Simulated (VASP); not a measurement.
# ZrAu (P4/mmm) in VASP: further runs

ZrAu is run at these levels: r2SCAN; tasks: single point.

Everything below comes from runs of VASP 6.6.1. Logs are shortened: lines on timing, memory, paths and dates and some standing lists are left out, and cuts for length are marked.

**1. The cell of the first run**

Symmetry: P4/mmm, No. 123, tetragonal system. The conventional cell has a = 2.999 Å, b = 2.999 Å, c = 4.151 Å, α = 90.00°, β = 90.00°, γ = 90.00°. Within 3.9 Å of Zr (site symmetry 4/mmm) lie 8 Au at 2.97 Å and 4 Zr at 3.00 Å. Within 3.9 Å of Au (site symmetry 4/mmm) lie 8 Zr at 2.97 Å and 4 Au at 3.00 Å.

**2. Single point, r2SCAN (biaxial strain in the a-b plane: -3.0 %)**

The input, POSCAR:

```
ZrAu
1.0
    2.9992174301      0.0000000000      0.0000000000
    0.0000000000      2.9992174301      0.0000000000
    0.0000000000      0.0000000000      4.1508444595
Zr Au
1 1
Direct
    0.0000000000      0.0000000000      0.0000000000
    0.5000000000      0.5000000000      0.5000000000
```

The input, INCAR.step1:

```
PREC = Accurate
ENCUT = 520
ISMEAR = 0
SIGMA = 0.1
LREAL = False
LASPH = True
NELM = 100
NBANDS = 18
GGA = PE
ALGO = Normal
EDIFF = 1E-4
LWAVE = True
LCHARG = False
```

The input, INCAR.step2:

```
PREC = Accurate
ENCUT = 520
EDIFF = 1E-6
ISMEAR = 0
SIGMA = 0.1
LREAL = False
LASPH = True
NELM = 100
ALGO = Normal
ISIF = 2
LWAVE = False
LCHARG = False
METAGGA = R2SCAN
LMIXTAU = True
NBANDS = 18
ISTART = 1
```

The input, KPOINTS:

```
Automatic mesh
0
Gamma
  14 14 10
```

Potentials or basis: VASP PAW PBE potentials, release 64 (Zr_sv, Au).

The run is started by

```
cat potpaw_PBE.64/Zr_sv/POTCAR potpaw_PBE.64/Au/POTCAR > POTCAR
cp INCAR.step1 INCAR
mpirun -np 1 vasp_std > vasp.out
cp INCAR.step2 INCAR
mpirun -np 1 vasp_std > vasp.out
```

OUTCAR:

```text
PREC = Accurate
   ENCUT = 520
   EDIFF = 1E-6
   ISMEAR = 0
   LREAL = False
   LASPH = True
   NELM = 100
   ISIF = 2
   METAGGA = R2SCAN
   ISTART = 1

 ion  position               nearest neighbor table
   1  0.000  0.000  0.000-   2 2.97   2 2.97   2 2.97   2 2.97   2 2.97   2 2.97   2 2.97   2 2.97

   2  0.500  0.500  0.500-   1 2.97   1 2.97   1 2.97   1 2.97   1 2.97   1 2.97   1 2.97   1 2.97

  LATTYP: Found a simple tetragonal cell.
 ALAT       =     2.9992174301
 C/A-ratio  =     1.3839758391

  Lattice vectors:

 A1 = (   2.9992174301,   0.0000000000,   0.0000000000)
 A2 = (   0.0000000000,   2.9992174301,   0.0000000000)
 A3 = (   0.0000000000,   0.0000000000,   4.1508444595)

Analysis of symmetry for initial positions (statically):
=====================================================================
 Subroutine PRICEL returns:
 Original cell was already a primitive cell.

 Routine SETGRP: Setting up the symmetry group for a
 simple tetragonal supercell.

 Subroutine GETGRP returns: Found 16 space group operations
 (whereof 16 operations were pure point group operations)
 out of a pool of 16 trial point group operations.

The static configuration has the point symmetry D_4h.

Analysis of symmetry for dynamics (positions and initial velocities):
=====================================================================
 Subroutine PRICEL returns:
 Original cell was already a primitive cell.

 Routine SETGRP: Setting up the symmetry group for a
 simple tetragonal supercell.

 Subroutine GETGRP returns: Found 16 space group operations
 (whereof 16 operations were pure point group operations)
 out of a pool of 16 trial point group operations.

The dynamic configuration has the point symmetry D_4h.

 Subroutine INISYM returns: Found 16 space group operations
 (whereof 16 operations are pure point group operations),
 and found     1 'primitive' translations

----------------------------------------------------------------------------------------

                                     Primitive cell

  volume of cell :      37.3381

  direct lattice vectors                    reciprocal lattice vectors
     2.999217430  0.000000000  0.000000000     0.333420308  0.000000000  0.000000000
     0.000000000  2.999217430  0.000000000     0.000000000  0.333420308  0.000000000
     0.000000000  0.000000000  4.150844460     0.000000000  0.000000000  0.240914833

  length of vectors
     2.999217430  2.999217430  4.150844460     0.333420308  0.333420308  0.240914833

  position of ions in fractional coordinates (direct lattice)
     0.000000000  0.000000000  0.000000000
     0.500000000  0.500000000  0.500000000

  ion indices of the primitive-cell ions
   primitive index   ion index
                 1           1
                 2           2

----------------------------------------------------------------------------------------

 KPOINTS: Automatic mesh

Automatic generation of k-mesh.
 Grid dimensions read from file:
 generate k-points for:   14   14   10

 Generating k-lattice:

  Cartesian coordinates                     Fractional coordinates (reciprocal lattice)
     0.023815736  0.000000000  0.000000000     0.071428571  0.000000000  0.000000000
     0.000000000  0.023815736  0.000000000     0.000000000  0.071428571  0.000000000
     0.000000000  0.000000000  0.024091483     0.000000000  0.000000000  0.100000000

  Length of vectors
     0.023815736  0.023815736  0.024091483

  Shift w.r.t. Gamma in fractional coordinates (k-lattice)
     0.000000000  0.000000000  0.000000000

 Subroutine IBZKPT returns following result:
 ===========================================

 Found    216 irreducible k-points:

 Following reciprocal coordinates:
            Coordinates               Weight
  0.000000  0.000000  0.000000      1.000000
  0.071429  0.000000  0.000000      4.000000
  0.142857  0.000000  0.000000      4.000000
  0.214286  0.000000  0.000000      4.000000
  0.285714  0.000000  0.000000      4.000000
  0.357143  0.000000  0.000000      4.000000
[... 16 lines left out ...]
  0.285714  0.214286  0.000000      8.000000
  0.357143  0.214286  0.000000      8.000000
 [... further k-points ...]
   k-points           NKPTS =    216   k-points in BZ     NKDIM =    216   number of bands    NBANDS=     18
   number of dos      NEDOS =    301   number of ions     NIONS =      2
   total plane-waves  NPLWV =  18432
   dimension x,y,z NGX =    24 NGY =   24 NGZ =   32
   dimension x,y,z NGXF=    48 NGYF=   48 NGZF=   64
   ions per type =               1   1
   NGX,Y,Z   is equivalent  to a cutoff of  13.30, 13.30, 12.82 a.u.
   NGXF,Y,Z  is equivalent  to a cutoff of  26.61, 26.61, 25.63 a.u.
 SYSTEM =  unknown system
   PREC   = accura    normal or accurate (medium, high low for compatibility)
   ISTART =      1    job   : 0-new  1-cont  2-samecut
   ICHARG =      0    charge: 1-file 2-atom 10-const
   ISPIN  =      1    spin polarized calculation?
   LNONCOLLINEAR =      F non collinear calculations
   LSORBIT =      F    spin-orbit coupling
   LASPH  =      T    aspherical Exc in radial PAW
   ENCUT  =  520.0 eV  38.22 Ry    6.18 a.u.   5.58  5.58  7.72*2*pi/ulx,y,z
   NELM   =    100;   NELMIN=  2; NELMDL=  0     # of ELM steps
   EDIFF  = 0.1E-05   stopping-criterion for ELM
   LREAL  =      F    real-space projection
   EDIFFG = 0.1E-04   stopping-criterion for IOM
   NSW    =      0    number of steps for IOM
   IBRION =     -1    ionic relax: 0-MD 1-quasi-New 2-CG
   NFREE  =      0    steps in history (QN), initial steepest desc. (CG)
   ISIF   =      2    stress and relaxation
   ISYM   =      2    0-nonsym 1-usesym 2-fastsym
   POTIM  = 0.5000    time-step for ionic-motion
   TEBEG  =    0.0;   TEEND  =   0.0 temperature during run
   PSTRESS=    0.0 pullay stress
   NELECT =      23.0000    total number of electrons
   NUPDOWN=      -1.0000    fix difference up-down
   EMIN   =  10.00;   EMAX   =-10.00  energy-range for DOS
   EFERMI =   0.00;   METHOD = LEGACY
   ISMEAR =     0;   SIGMA  =   0.10  broadening in eV -4-tet -1-fermi 0-gaus
   EFERMI_NEDOS =   21; number of points for ismear=-14 and -15
   IALGO  =     38    algorithm
   IMIX   =      4    mixing-type and parameters
     AMIX     =   0.40;   BMIX     =  1.00
     AMIX_MAG =   1.60;   BMIX_MAG =  1.00
  volume/ion in A,a.u.               =      18.67       125.99
  Fermi-wavevector in a.u.,A,eV,Ry     =   1.392943  2.632280 26.399248  1.940290
  Thomas-Fermi vector in A             =   2.516637
   LORBIT       =      0    0 simple, 1 ext, 2 COOP (PROOUT), +10 PAW based schemes
   METAGGA = R2SCAN    functional components
   LHFCALC =     F    Hartree Fock is set to
   AEXX    =    0.0000 exact exchange contribution
   IVDW    =     0    specifies the selected vdW correction
   LEPSILON=     F    determine dielectric tensor
   LRPA    =     F    only Hartree local field effects (RPA)
 non-spin polarized calculation
 Gauss-broadening in eV      SIGMA  =   0.10
  energy-cutoff  :      520.00
  volume of cell :       37.34
 maximum number of plane-waves:      1039
 NGX is ok and might be reduce to    24
   NGX = 11   NGY = 11   NGZ = 15

 number of electron      23.0000001 magnetization

 Free energy of the ion-electron system (eV)
  ---------------------------------------------------
  ext. energy  EPLUGINS =         0.00000000
  ---------------------------------------------------
  free energy    TOTEN  =       -74.37459170 eV

  energy without entropy =      -74.36410093  energy(sigma->0) =      -74.36934631

 E-fermi :  10.3309     XC(G=0): -13.1711

 val. band max:       10.3219102816   @ k =   0.2143   0.0714   0.1000
 cond. band min:      10.3317201600   @ k =   0.4286   0.0000   0.4000
 fundamental gap:      0.0098098784
 Fermi energy:        10.3308724643

 k-point     1 :       0.0000    0.0000    0.0000
  band No.  band energies     occupation
      1     -40.3139      2.00000
      2     -17.7537      2.00000
      3     -17.1459      2.00000
      4     -17.1459      2.00000
      5       1.4663      2.00000
      6       3.6199      2.00000
[... 10 lines left out ...]
     17      20.4160      0.00000
     18      20.4160      0.00000

 k-point     2 :       0.0714    0.0000    0.0000
  band No.  band energies     occupation
      1     -40.3085      2.00000
      2     -17.7486      2.00000
      3     -17.1984      2.00000
      4     -17.1416      2.00000
      5       1.5907      2.00000
      6       3.6679      2.00000
[... 10 lines left out ...]
     17      19.5845      0.00000
     18      20.7651      0.00000

 k-point     3 :       0.1429    0.0000    0.0000
  band No.  band energies     occupation
      1     -40.2934      2.00000
      2     -17.7343      2.00000
      3     -17.3434      2.00000
      4     -17.1297      2.00000
      5       1.9483      2.00000
      6       3.7823      2.00000
[... 10 lines left out ...]
     17      18.1836      0.00000
     18      21.6525      0.00000

 k-point     4 :       0.2143    0.0000    0.0000
  band No.  band energies     occupation
      1     -40.2714      2.00000
      2     -17.7136      2.00000
      3     -17.5477      2.00000
      4     -17.1125      2.00000
      5       2.4852      2.00000
      6       3.9691      2.00000
[... 375 lines left out ...]
      4     -17.4822      2.00000
      5       3.4110      2.00000
      6       4.4168      2.00000
[... 10 lines left out ...]
     17      18.3998      0.00000
     18      18.9100      0.00000

 k-point    23 :       0.2857    0.2143    0.0000
  band No.  band energies     occupation
      1     -40.2058      2.00000
      2     -17.7173      2.00000
      3     -17.6452      2.00000
      4     -17.4740      2.00000
      5       3.8575      2.00000
      6       4.5079      2.00000
[... 10 lines left out ...]
     17      19.0574      0.00000
     18      19.6740      0.00000

 k-point    24 :       0.3571    0.2143    0.0000
  band No.  band energies     occupation
      1     -40.1840      2.00000
      2     -17.9036      2.00000
      3     -17.6225      2.00000
      4     -17.4512      2.00000
      5       4.1589      2.00000
      6       4.5000      2.00000
[... 10 lines left out ...]
     17      19.6325      0.00000
     18      20.5039      0.00000

 [... further k-points ...]
[... 5 lines left out ...]
  --------------------------------------------------------------------------------------
  -------------------------------------------------------------------------------------
  Total        1.5504308      1.5504308      0.9989296      0.0000000     -0.0000000      0.0000000
  in kB       66.5289418     66.5289418     42.8640383      0.0000000     -0.0000000      0.0000000
  external PRESSURE =      58.6406406 kB  Pullay stress =       0.0000000 kB

 VOLUME and BASIS-vectors are now :
 -----------------------------------------------------------------------------
  energy-cutoff  :      520.00
  volume of cell :       37.34
      direct lattice vectors                 reciprocal lattice vectors
     2.999217430  0.000000000  0.000000000     0.333420308  0.000000000  0.000000000
     0.000000000  2.999217430  0.000000000     0.000000000  0.333420308  0.000000000
     0.000000000  0.000000000  4.150844460     0.000000000  0.000000000  0.240914833

 POSITION                                       TOTAL-FORCE (eV/Angst)
 -----------------------------------------------------------------------------------
      0.00000      0.00000      0.00000         0.000000      0.000000      0.000000
      1.49961      1.49961      2.07542         0.000000      0.000000      0.000000
 -----------------------------------------------------------------------------------
    total drift:                                0.000000      0.000000     -0.000000

  FREE ENERGIE OF THE ION-ELECTRON SYSTEM (eV)
  ---------------------------------------------------
  free  energy   TOTEN  =       -74.3745916991 eV

  energy  without entropy=      -74.3641009274  energy(sigma->0) =      -74.36934631
```

It took 7.6 min on 1 thread of Intel Xeon 8259CL, shared host; peak memory 0.28 GiB.

Results:

```yaml
Free_energy: -74.3746 eV
Pressure: 5.9 GPa
Band_gap_on_the_k_mesh: zero (an odd number of electrons rules out a gap without spin polarisation)
```

Stress tensor (GPa, compression positive):
```
6.65 0.00 0.00
0.00 6.65 0.00
0.00 0.00 4.29
```

Caveat: the cell differs from its parent crystal (biaxial strain in the a-b plane: -3.0 %); the cell stands under pressure; the PAW data sets were made with another functional, which shifts forces and pressure a little; spin-orbit coupling is left out, which moves the levels of the heavy elements.

**3. Single point, r2SCAN (biaxial strain in the a-b plane: -3.0 %, then relaxed in part)**

Edit POSCAR of step 2 so:

```diff
@@ -4,3 +4,3 @@
     0.0000000000      2.9992174301      0.0000000000
-    0.0000000000      0.0000000000      4.1508444595
+    0.0000000000      0.0000000000      4.2279806112
 Zr Au
```

Edit INCAR.step1 of step 2 so:

```diff
@@ -6,3 +6,3 @@
 LASPH = True
-NELM = 100
+NELM = 80
 NBANDS = 18
```

Edit INCAR.step2 of step 2 so:

```diff
@@ -7,3 +7,3 @@
 LASPH = True
-NELM = 100
+NELM = 80
 ALGO = Normal
```

KPOINTS is that of step 2.

Potentials or basis: VASP PAW PBE potentials, release 64 (Zr_sv, Au).

The run is started by

```
cat potpaw_PBE.64/Zr_sv/POTCAR potpaw_PBE.64/Au/POTCAR > POTCAR
cp INCAR.step1 INCAR
mpirun -np 1 vasp_std > vasp.out
cp INCAR.step2 INCAR
mpirun -np 1 vasp_std > vasp.out
```

Wall time 7.9 min (1 thread of Intel Xeon 8259CL, shared host); peak memory 0.28 GiB.

It converged, with:

* Free energy: -74.3837 eV
* Pressure: 2.7 GPa
* Band gap on the k mesh: zero (an odd number of electrons rules out a gap without spin polarisation)

Stress tensor (GPa, compression positive):
```
 4.06  0.00  0.00
 0.00  4.06  0.00
 0.00  0.00 -0.11
```

Levels at points of the mesh, in eV from the Fermi level:
```tsv
k point	band 8	band 9	band 10	band 11	band 12	band 13	band 14	band 15	band 16	band 17
(0.00, 0.00, 0.00)	-4.59	-4.59	-3.70	-0.95	0.13	2.02	4.28	4.28	5.32	10.20
(0.50, 0.00, 0.00)	-4.62	-4.22	-3.22	-1.57	-1.05	-0.60	2.25	3.79	7.37	8.83
(0.50, 0.50, 0.00)	-6.28	-2.74	-0.95	1.79	1.79	2.70	2.70	3.59	6.85	6.89
(0.00, 0.00, 0.50)	-4.56	-4.36	-4.36	-3.67	-1.53	1.28	2.71	2.71	5.17	14.07
(0.50, 0.00, 0.50)	-4.82	-4.50	-1.74	-0.50	-0.27	0.52	3.21	4.22	4.37	6.59
(0.50, 0.50, 0.50)	-4.36	-3.08	-2.73	-1.79	-1.79	2.86	3.32	6.90	8.65	8.65
```

Caveat: the cell differs from its parent crystal (biaxial strain in the a-b plane: -3.0 %, then relaxed in part); the PAW data sets were made with another functional, which shifts forces and pressure a little; spin-orbit coupling is left out, which moves the levels of the heavy elements.

**4. Single point, r2SCAN (biaxial strain in the a-b plane: +1.5 %, then relaxed in part)**

The input, POSCAR:

```
ZrAu
1.0
    3.1383563830      0.0000000000      0.0000000000
    0.0000000000      3.1383563830      0.0000000000
    0.0000000000      0.0000000000      4.0039621770
Zr Au
1 1
Direct
    0.0000000000      0.0000000000      0.0000000000
    0.5000000000      0.5000000000      0.5000000000
```

The input, INCAR.step1:

```
PREC     = Accurate       # precision mode
ENCUT    = 520            # plane-wave cutoff, eV
ISMEAR   = 0              # smearing method
SIGMA    = 0.1            # smearing width, eV
LREAL    = F              # projectors in reciprocal space
LASPH    = T              # aspherical terms in the spheres
NELM     = 60             # most SCF steps
NBANDS   = 18             # bands
GGA      = PE             # functional
ALGO     = Normal         # electronic algorithm
EDIFF    = 1E-4           # SCF threshold, eV
LWAVE    = T              # write WAVECAR
LCHARG   = F              # write CHGCAR
```

The input, INCAR.step2:

```
PREC     = Accurate       # precision mode
ENCUT    = 520            # plane-wave cutoff, eV
EDIFF    = 1E-7           # SCF threshold, eV
ISMEAR   = 0              # smearing method
SIGMA    = 0.1            # smearing width, eV
LREAL    = F              # projectors in reciprocal space
LASPH    = T              # aspherical terms in the spheres
NELM     = 60             # most SCF steps
ALGO     = Normal         # electronic algorithm
ISIF     = 2              # what is computed and relaxed
LWAVE    = F              # write WAVECAR
LCHARG   = F              # write CHGCAR
METAGGA  = R2SCAN         # meta-GGA
LMIXTAU  = T            
NBANDS   = 18             # bands
ISTART   = 1
```

The input, KPOINTS:

```
regular mesh
0
Gamma
  14 14 10
```

The run is started by

```
cat potpaw_PBE.64/Zr_sv/POTCAR potpaw_PBE.64/Au/POTCAR > POTCAR
cp INCAR.step1 INCAR
mpirun -np 1 vasp_std > vasp.out
cp INCAR.step2 INCAR
mpirun -np 1 vasp_std > vasp.out
```

Wall time 8 min (1 thread of Intel Xeon 8259CL, shared host); peak memory 0.29 GiB.

It converged, with:

```
Free energy            : -74.4109 eV
Pressure               : -1.1 GPa
Band gap on the k mesh : zero (an odd number of electrons rules out a gap without spin polarisation)
```

Stress tensor (GPa, compression positive):
```
-1.58  0.00  0.00
 0.00 -1.58  0.00
 0.00  0.00 -0.16
```

Levels at points of the mesh, in eV from the Fermi level:
```
           k point  band 10  band 11  band 12  band 13  band 14  band 15
(0.00, 0.00, 0.00)    -4.07    -0.58     0.50     2.97     3.84     3.84
(0.50, 0.00, 0.00)    -3.48    -1.81    -1.06    -0.63     1.73     3.19
(0.50, 0.50, 0.00)    -1.44     1.12     1.12     2.77     2.77     2.86
(0.00, 0.00, 0.50)    -4.32    -4.01    -1.37     1.97     1.97     2.09
(0.50, 0.00, 0.50)    -2.35    -0.50     0.02     0.21     3.06     3.85
(0.50, 0.50, 0.50)    -2.84    -2.03    -2.03     1.78     3.42     5.81
```

Caveat: the cell differs from its parent crystal (biaxial strain in the a-b plane: +1.5 %, then relaxed in part); the PAW data sets were made with another functional, which shifts forces and pressure a little; spin-orbit coupling is left out, which moves the levels of the heavy elements.

**5. Overview**

| cell | gap on the mesh (eV) | pressure (GPa) |
| --- | --- | --- |
| a = 2.999, b = 2.999, c = 4.151 Å, 2 atoms | none | 5.9 |
| a = 2.999, b = 2.999, c = 4.228 Å, 2 atoms | none | 2.7 |
| a = 3.138, b = 3.138, c = 4.004 Å, 2 atoms | none | -1.1 |

Alike in all rows: task single point; level r2SCAN; potentials or basis VASP PAW PBE potentials, release 64 (Zr_sv, Au); no spin polarisation; k mesh 14 × 14 × 10; cutoff (eV) 520; smearing gaussian 0.1 eV.

Caveats: the PAW data sets were made with another functional, which shifts forces and pressure a little; spin-orbit coupling is left out, which moves the levels of the heavy elements; the cell stands under pressure (at least some runs).

Total energies depend on the potentials used, so only differences within one code and one set of settings carry meaning.
